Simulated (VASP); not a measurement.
# Ti3Sn (P6_3/mmc) in VASP: further runs

The runs below take Ti3Sn through single point, with r2SCAN.

Everything below comes from runs of VASP 6.6.1. Logs are shortened: lines on timing, memory, paths and dates and some standing lists are left out, and cuts for length are marked.

## (1) The cell of the first run

Symmetry: P6_3/mmc, No. 194, hexagonal system. Conventional cell: a = 5.750 Å, b = 5.750 Å, c = 4.626 Å, α = 90.00°, β = 90.00°, γ = 120.00°. Within 3.7 Å of Ti (site symmetry mm2) lie 8 Ti at 2.83 to 2.92 Å and 4 Sn at 2.86 to 2.88 Å. Within 3.8 Å of Sn (site symmetry -6m2) lie 12 Ti at 2.86 to 2.88 Å.

## (2) Single point, r2SCAN

POSCAR

```
Ti3Sn
1.0
    5.7501221518      0.0000000000      0.0000000000
   -2.8750610759      4.9797520491      0.0000000000
    0.0000000000      0.0000000000      4.6258483722
Ti Sn
6 2
Direct
    0.1642510000      0.3285020000      0.7500000000
    0.6714980000      0.8357490000      0.7500000000
    0.1642510000      0.8357490000      0.7500000000
    0.8357490000      0.6714980000      0.2500000000
    0.3285020000      0.1642510000      0.2500000000
    0.8357490000      0.1642510000      0.2500000000
    0.6666666667      0.3333333333      0.7500000000
    0.3333333333      0.6666666667      0.2500000000
```

INCAR.step1

```
SYSTEM = Ti3Sn
PREC     = Accurate       ! precision mode
ENCUT    = 520            ! plane-wave cutoff, eV
ISMEAR   = -1             ! smearing method
SIGMA    = 0.1            ! smearing width, eV
LREAL    = .False.        ! projectors in reciprocal space
LASPH    = .True.         ! aspherical terms in the spheres
NELM     = 60             ! most SCF steps
NBANDS   = 60             ! bands
GGA      = PE             ! functional
ALGO     = Normal         ! electronic algorithm
EDIFF    = 1E-4           ! SCF threshold, eV
LWAVE    = .True.         ! write WAVECAR
LCHARG   = .False.        ! write CHGCAR
```

INCAR.step2

```
SYSTEM = Ti3Sn
PREC     = Accurate       ! precision mode
ENCUT    = 520            ! plane-wave cutoff, eV
EDIFF    = 1E-6           ! SCF threshold, eV
ISMEAR   = -1             ! smearing method
SIGMA    = 0.1            ! smearing width, eV
LREAL    = .False.        ! projectors in reciprocal space
LASPH    = .True.         ! aspherical terms in the spheres
NELM     = 60             ! most SCF steps
ALGO     = Normal         ! electronic algorithm
ISIF     = 2              ! what is computed and relaxed
LWAVE    = .False.        ! write WAVECAR
LCHARG   = .True.         ! write CHGCAR
METAGGA  = R2SCAN         ! meta-GGA
LMIXTAU  = .True.       
LELF     = .True.         ! ELF
LVHAR    = .True.       
NBANDS   = 60             ! bands
ISTART   = 1
```

KPOINTS

```
Automatic mesh
0
Gamma
  5 5 6
  0 0 0
```

Potentials or basis: VASP PAW PBE potentials, release 64 (Ti_sv, Sn_d).

Command:

```sh
$ cat potpaw_PBE.64/Ti_sv/POTCAR potpaw_PBE.64/Sn_d/POTCAR > POTCAR
$ cp INCAR.step1 INCAR
$ mpirun -np 1 vasp_std > vasp.out
$ cp INCAR.step2 INCAR
$ mpirun -np 1 vasp_std > vasp.out
```

OUTCAR:

```text
SYSTEM = Ti3Sn
   PREC = Accurate
   ENCUT = 520
   EDIFF = 1E-6
   ISMEAR = -1
   LREAL = .False.
   LASPH = .True.
   NELM = 60
   ISIF = 2
   METAGGA = R2SCAN
   ISTART = 1

 ion  position               nearest neighbor table
   1  0.164  0.329  0.750-   5 2.83   6 2.83   5 2.83   6 2.83   2 2.83   3 2.83   8 2.86   8 2.86
                             7 2.88   7 2.88   3 2.92   2 2.92
   2  0.671  0.836  0.750-   4 2.83   4 2.83   6 2.83   6 2.83   3 2.83   1 2.83   8 2.86   8 2.86
                             7 2.88   7 2.88   3 2.92   1 2.92
   3  0.164  0.836  0.750-   4 2.83   4 2.83   5 2.83   5 2.83   2 2.83   1 2.83   8 2.86   8 2.86
                             7 2.88   7 2.88   2 2.92   1 2.92
   4  0.836  0.671  0.250-   2 2.83   3 2.83   2 2.83   3 2.83   5 2.83   6 2.83   7 2.86   7 2.86
                             8 2.88   8 2.88   6 2.92   5 2.92
   5  0.329  0.164  0.250-   1 2.83   1 2.83   3 2.83   3 2.83   6 2.83   4 2.83   7 2.86   7 2.86
                             8 2.88   8 2.88   6 2.92   4 2.92
   6  0.836  0.164  0.250-   1 2.83   1 2.83   2 2.83   2 2.83   5 2.83   4 2.83   7 2.86   7 2.86
                             8 2.88   8 2.88   5 2.92   4 2.92
   7  0.667  0.333  0.750-   6 2.86   6 2.86   5 2.86   5 2.86   4 2.86   4 2.86   1 2.88   1 2.88
                             2 2.88   3 2.88   3 2.88   2 2.88
   8  0.333  0.667  0.250-   3 2.86   3 2.86   2 2.86   2 2.86   1 2.86   1 2.86   4 2.88   4 2.88
                             5 2.88   6 2.88   6 2.88   5 2.88

  LATTYP: Found a hexagonal cell.
 ALAT       =     5.7501221518
 C/A-ratio  =     0.8044782789

  Lattice vectors:

 A1 = (   5.7501221518,   0.0000000000,   0.0000000000)
 A2 = (  -2.8750610759,   4.9797520491,   0.0000000000)
 A3 = (   0.0000000000,   0.0000000000,   4.6258483722)

Analysis of symmetry for initial positions (statically):
=====================================================================
 Subroutine PRICEL returns:
 Original cell was already a primitive cell.

 Routine SETGRP: Setting up the symmetry group for a
 hexagonal supercell.

 Subroutine GETGRP returns: Found 24 space group operations
 (whereof 12 operations were pure point group operations)
 out of a pool of 24 trial point group operations.

The static configuration has the point symmetry D_3d.
 The point group associated with its full space group is D_6h.

Analysis of symmetry for dynamics (positions and initial velocities):
=====================================================================
 Subroutine PRICEL returns:
 Original cell was already a primitive cell.

 Routine SETGRP: Setting up the symmetry group for a
 hexagonal supercell.

 Subroutine GETGRP returns: Found 24 space group operations
 (whereof 12 operations were pure point group operations)
 out of a pool of 24 trial point group operations.

The dynamic configuration has the point symmetry D_3d.
 The point group associated with its full space group is D_6h.

 Subroutine INISYM returns: Found 24 space group operations
 (whereof 12 operations are pure point group operations),
 and found     1 'primitive' translations

----------------------------------------------------------------------------------------

                                     Primitive cell

  volume of cell :     132.4574

  direct lattice vectors                    reciprocal lattice vectors
     5.750122152  0.000000000  0.000000000     0.173909349  0.100406606  0.000000000
    -2.875061076  4.979752049  0.000000000     0.000000000  0.200813211  0.000000000
     0.000000000  0.000000000  4.625848372     0.000000000  0.000000000  0.216176563

  length of vectors
     5.750122152  5.750122317  4.625848372     0.200813217  0.200813211  0.216176563

  position of ions in fractional coordinates (direct lattice)
     0.164251000  0.328502000  0.750000000
     0.671498000  0.835749000  0.750000000
     0.164251000  0.835749000  0.750000000
     0.835749000  0.671498000  0.250000000
     0.328502000  0.164251000  0.250000000
     0.835749000  0.164251000  0.250000000
     0.666666667  0.333333333  0.750000000
     0.333333333  0.666666667  0.250000000

  ion indices of the primitive-cell ions
   primitive index   ion index
                 1           1
                 2           2
                 3           3
                 4           4
                 5           5
                 6           6
                 7           7
                 8           8

----------------------------------------------------------------------------------------

 KPOINTS: Automatic mesh

Automatic generation of k-mesh.
 Grid dimensions read from file:
 generate k-points for:    5    5    6

 Generating k-lattice:

  Cartesian coordinates                     Fractional coordinates (reciprocal lattice)
     0.034781870  0.020081321  0.000000000     0.200000000  0.000000000  0.000000000
     0.000000000  0.040162642  0.000000000     0.000000000  0.200000000  0.000000000
     0.000000000  0.000000000  0.036029427     0.000000000  0.000000000  0.166666667

  Length of vectors
     0.040162643  0.040162642  0.036029427

  Shift w.r.t. Gamma in fractional coordinates (k-lattice)
     0.000000000  0.000000000  0.000000000

 Subroutine IBZKPT returns following result:
 ===========================================

 Found     20 irreducible k-points:

 Following reciprocal coordinates:
            Coordinates               Weight
  0.000000  0.000000  0.000000      1.000000
  0.200000  0.000000  0.000000      6.000000
  0.400000  0.000000  0.000000      6.000000
  0.200000  0.200000  0.000000      6.000000
  0.400000  0.200000  0.000000      6.000000
  0.000000  0.000000  0.166667      2.000000
[... 12 lines left out ...]
  0.200000  0.200000  0.500000      6.000000
  0.400000  0.200000  0.500000      6.000000
   k-points           NKPTS =     20   k-points in BZ     NKDIM =     20   number of bands    NBANDS=     60
   number of dos      NEDOS =    301   number of ions     NIONS =      8
   total plane-waves  NPLWV =  82944
   dimension x,y,z NGX =    48 NGY =   48 NGZ =   36
   dimension x,y,z NGXF=    96 NGYF=   96 NGZF=   72
   ions per type =               6   2
   NGX,Y,Z   is equivalent  to a cutoff of  13.88, 13.88, 12.94 a.u.
   NGXF,Y,Z  is equivalent  to a cutoff of  27.76, 27.76, 25.88 a.u.
 SYSTEM =  Ti3Sn
   PREC   = accura    normal or accurate (medium, high low for compatibility)
   ISTART =      1    job   : 0-new  1-cont  2-samecut
   ICHARG =      0    charge: 1-file 2-atom 10-const
   ISPIN  =      1    spin polarized calculation?
   LNONCOLLINEAR =      F non collinear calculations
   LSORBIT =      F    spin-orbit coupling
   LASPH  =      T    aspherical Exc in radial PAW
   ENCUT  =  520.0 eV  38.22 Ry    6.18 a.u.  10.69 10.69  8.60*2*pi/ulx,y,z
   NELM   =     60;   NELMIN=  2; NELMDL=  0     # of ELM steps
   EDIFF  = 0.1E-05   stopping-criterion for ELM
   LREAL  =      F    real-space projection
   EDIFFG = 0.1E-04   stopping-criterion for IOM
   NSW    =      0    number of steps for IOM
   IBRION =     -1    ionic relax: 0-MD 1-quasi-New 2-CG
   NFREE  =      0    steps in history (QN), initial steepest desc. (CG)
   ISIF   =      2    stress and relaxation
   ISYM   =      2    0-nonsym 1-usesym 2-fastsym
   POTIM  = 0.5000    time-step for ionic-motion
   TEBEG  =    0.0;   TEEND  =   0.0 temperature during run
   PSTRESS=    0.0 pullay stress
   NELECT =     100.0000    total number of electrons
   NUPDOWN=      -1.0000    fix difference up-down
   EMIN   =  10.00;   EMAX   =-10.00  energy-range for DOS
   EFERMI =   0.00;   METHOD = LEGACY
   ISMEAR =    -1;   SIGMA  =   0.10  broadening in eV -4-tet -1-fermi 0-gaus
   EFERMI_NEDOS =   21; number of points for ismear=-14 and -15
   IALGO  =     38    algorithm
   IMIX   =      4    mixing-type and parameters
     AMIX     =   0.40;   BMIX     =  1.00
     AMIX_MAG =   1.60;   BMIX_MAG =  1.00
  volume/ion in A,a.u.               =      16.56       111.73
  Fermi-wavevector in a.u.,A,eV,Ry     =   1.490674  2.816966 30.233641  2.222110
  Thomas-Fermi vector in A             =   2.603426
   LORBIT       =      0    0 simple, 1 ext, 2 COOP (PROOUT), +10 PAW based schemes
   METAGGA = R2SCAN    functional components
   LHFCALC =     F    Hartree Fock is set to
   AEXX    =    0.0000 exact exchange contribution
   IVDW    =     0    specifies the selected vdW correction
   LEPSILON=     F    determine dielectric tensor
   LRPA    =     F    only Hartree local field effects (RPA)
 non-spin polarized calculation
  energy-cutoff  :      520.00
  volume of cell :      132.46
 maximum number of plane-waves:      3605
 NGX is ok and might be reduce to    48
   NGX = 21   NGY = 21   NGZ = 17

 number of electron     100.0000016 magnetization

 Free energy of the ion-electron system (eV)
  ---------------------------------------------------
  ext. energy  EPLUGINS =         0.00000000
  ---------------------------------------------------
  free energy    TOTEN  =      -129.58149882 eV

  energy without entropy =     -129.33901668  energy(sigma->0) =     -129.46025775

 E-fermi :  10.4335     XC(G=0): -13.0408

 val. band max:       10.4327039100   @ k =   0.4000   0.2000   0.3333
 cond. band min:      10.4398401062   @ k =   0.2000   0.0000   0.3333
 fundamental gap:      0.0071361962
 Fermi energy:        10.4335209381

 k-point     1 :       0.0000    0.0000    0.0000
  band No.  band energies     occupation
      1     -48.6113      2.00000
      2     -48.5051      2.00000
      3     -48.5051      2.00000
      4     -48.4923      2.00000
      5     -48.4478      2.00000
      6     -48.4478      2.00000
[... 52 lines left out ...]
     59      12.7469      0.00000
     60      12.7474      0.00000

 k-point     2 :       0.2000    0.0000    0.0000
  band No.  band energies     occupation
      1     -48.6038      2.00000
      2     -48.5134      2.00000
      3     -48.5053      2.00000
      4     -48.4884      2.00000
      5     -48.4510      2.00000
      6     -48.4476      2.00000
[... 1123 lines left out ...]
     59      12.6197      0.00000
     60      12.6334      0.00000

 k-point    20 :       0.4000    0.2000    0.5000
  band No.  band energies     occupation
      1     -48.5238      2.00000
      2     -48.5238      2.00000
      3     -48.5048      2.00000
      4     -48.5048      2.00000
      5     -48.4765      2.00000
      6     -48.4765      2.00000
[... 52 lines left out ...]
     59      12.3212      0.00000
     60      12.3212      0.00000

------------------------ aborting loop because EDIFF is reached ----------------------------------------

  FORCE on cell =-STRESS in cart. coord.  units (eV):
  Direction    XX          YY          ZZ          XY          YZ          ZX
  --------------------------------------------------------------------------------------
  -------------------------------------------------------------------------------------
  Total        9.1769810      9.1769817      9.7336465     -0.0000000     -0.0000000     -0.0000000
  in kB      111.0028766    111.0028851    117.7361875     -0.0000000     -0.0000000     -0.0000000
  external PRESSURE =     113.2473164 kB  Pullay stress =       0.0000000 kB

 VOLUME and BASIS-vectors are now :
 -----------------------------------------------------------------------------
  energy-cutoff  :      520.00
  volume of cell :      132.46
      direct lattice vectors                 reciprocal lattice vectors
     5.750122152  0.000000000  0.000000000     0.173909349  0.100406606  0.000000000
    -2.875061076  4.979752049  0.000000000     0.000000000  0.200813211  0.000000000
     0.000000000  0.000000000  4.625848372     0.000000000  0.000000000  0.216176563

 POSITION                                       TOTAL-FORCE (eV/Angst)
 -----------------------------------------------------------------------------------
      0.00000      1.63586      3.46939        -0.000000      0.052389      0.000000
      1.45837      4.16182      3.46939        -0.045370     -0.026194     -0.000000
     -1.45837      4.16182      3.46939         0.045370     -0.026194     -0.000000
      2.87506      3.34389      1.15646        -0.000000     -0.052389     -0.000000
      1.41669      0.81793      1.15646         0.045370      0.026194      0.000000
      4.33343      0.81793      1.15646        -0.045370      0.026194      0.000000
      2.87506      1.65992      3.46939        -0.000000     -0.000000      0.000000
     -0.00000      3.31983      1.15646        -0.000000     -0.000000      0.000000
 -----------------------------------------------------------------------------------
    total drift:                               -0.000001      0.000000     -0.000000

  FREE ENERGIE OF THE ION-ELECTRON SYSTEM (eV)
  ---------------------------------------------------
  free  energy   TOTEN  =      -129.5814988220 eV

  energy  without entropy=     -129.3390166816  energy(sigma->0) =     -129.46025775
```

It took 20 min on 1 thread of Oxide Virtual Turin-like, shared host; peak memory 0.34 GiB.

Results:

| Property | Result |
| --- | --- |
| Free energy | -129.5815 eV |
| Pressure | 11.3 GPa |
| Largest force | 0.052 eV/Å |
| Band gap on the k mesh | zero (bands 50 and 51 overlap by 0.45 eV) |

Forces on the atoms (eV/Å):
```
Ti   0.000  0.052  0.000
Ti  -0.045 -0.026  0.000
Ti   0.045 -0.026  0.000
Ti   0.000 -0.052  0.000
Ti   0.045  0.026  0.000
Ti  -0.045  0.026  0.000
Sn   0.000  0.000  0.000
Sn   0.000  0.000  0.000
```

Stress tensor (GPa, compression positive):
```
11.10  0.00  0.00
 0.00 11.10  0.00
 0.00  0.00 11.77
```

Caveat: the cell stands under pressure; the PAW data sets were made with another functional, which shifts forces and pressure a little; spin-orbit coupling is left out, which moves the levels of the heavy elements.

(Part 1 of 2 ends here.)
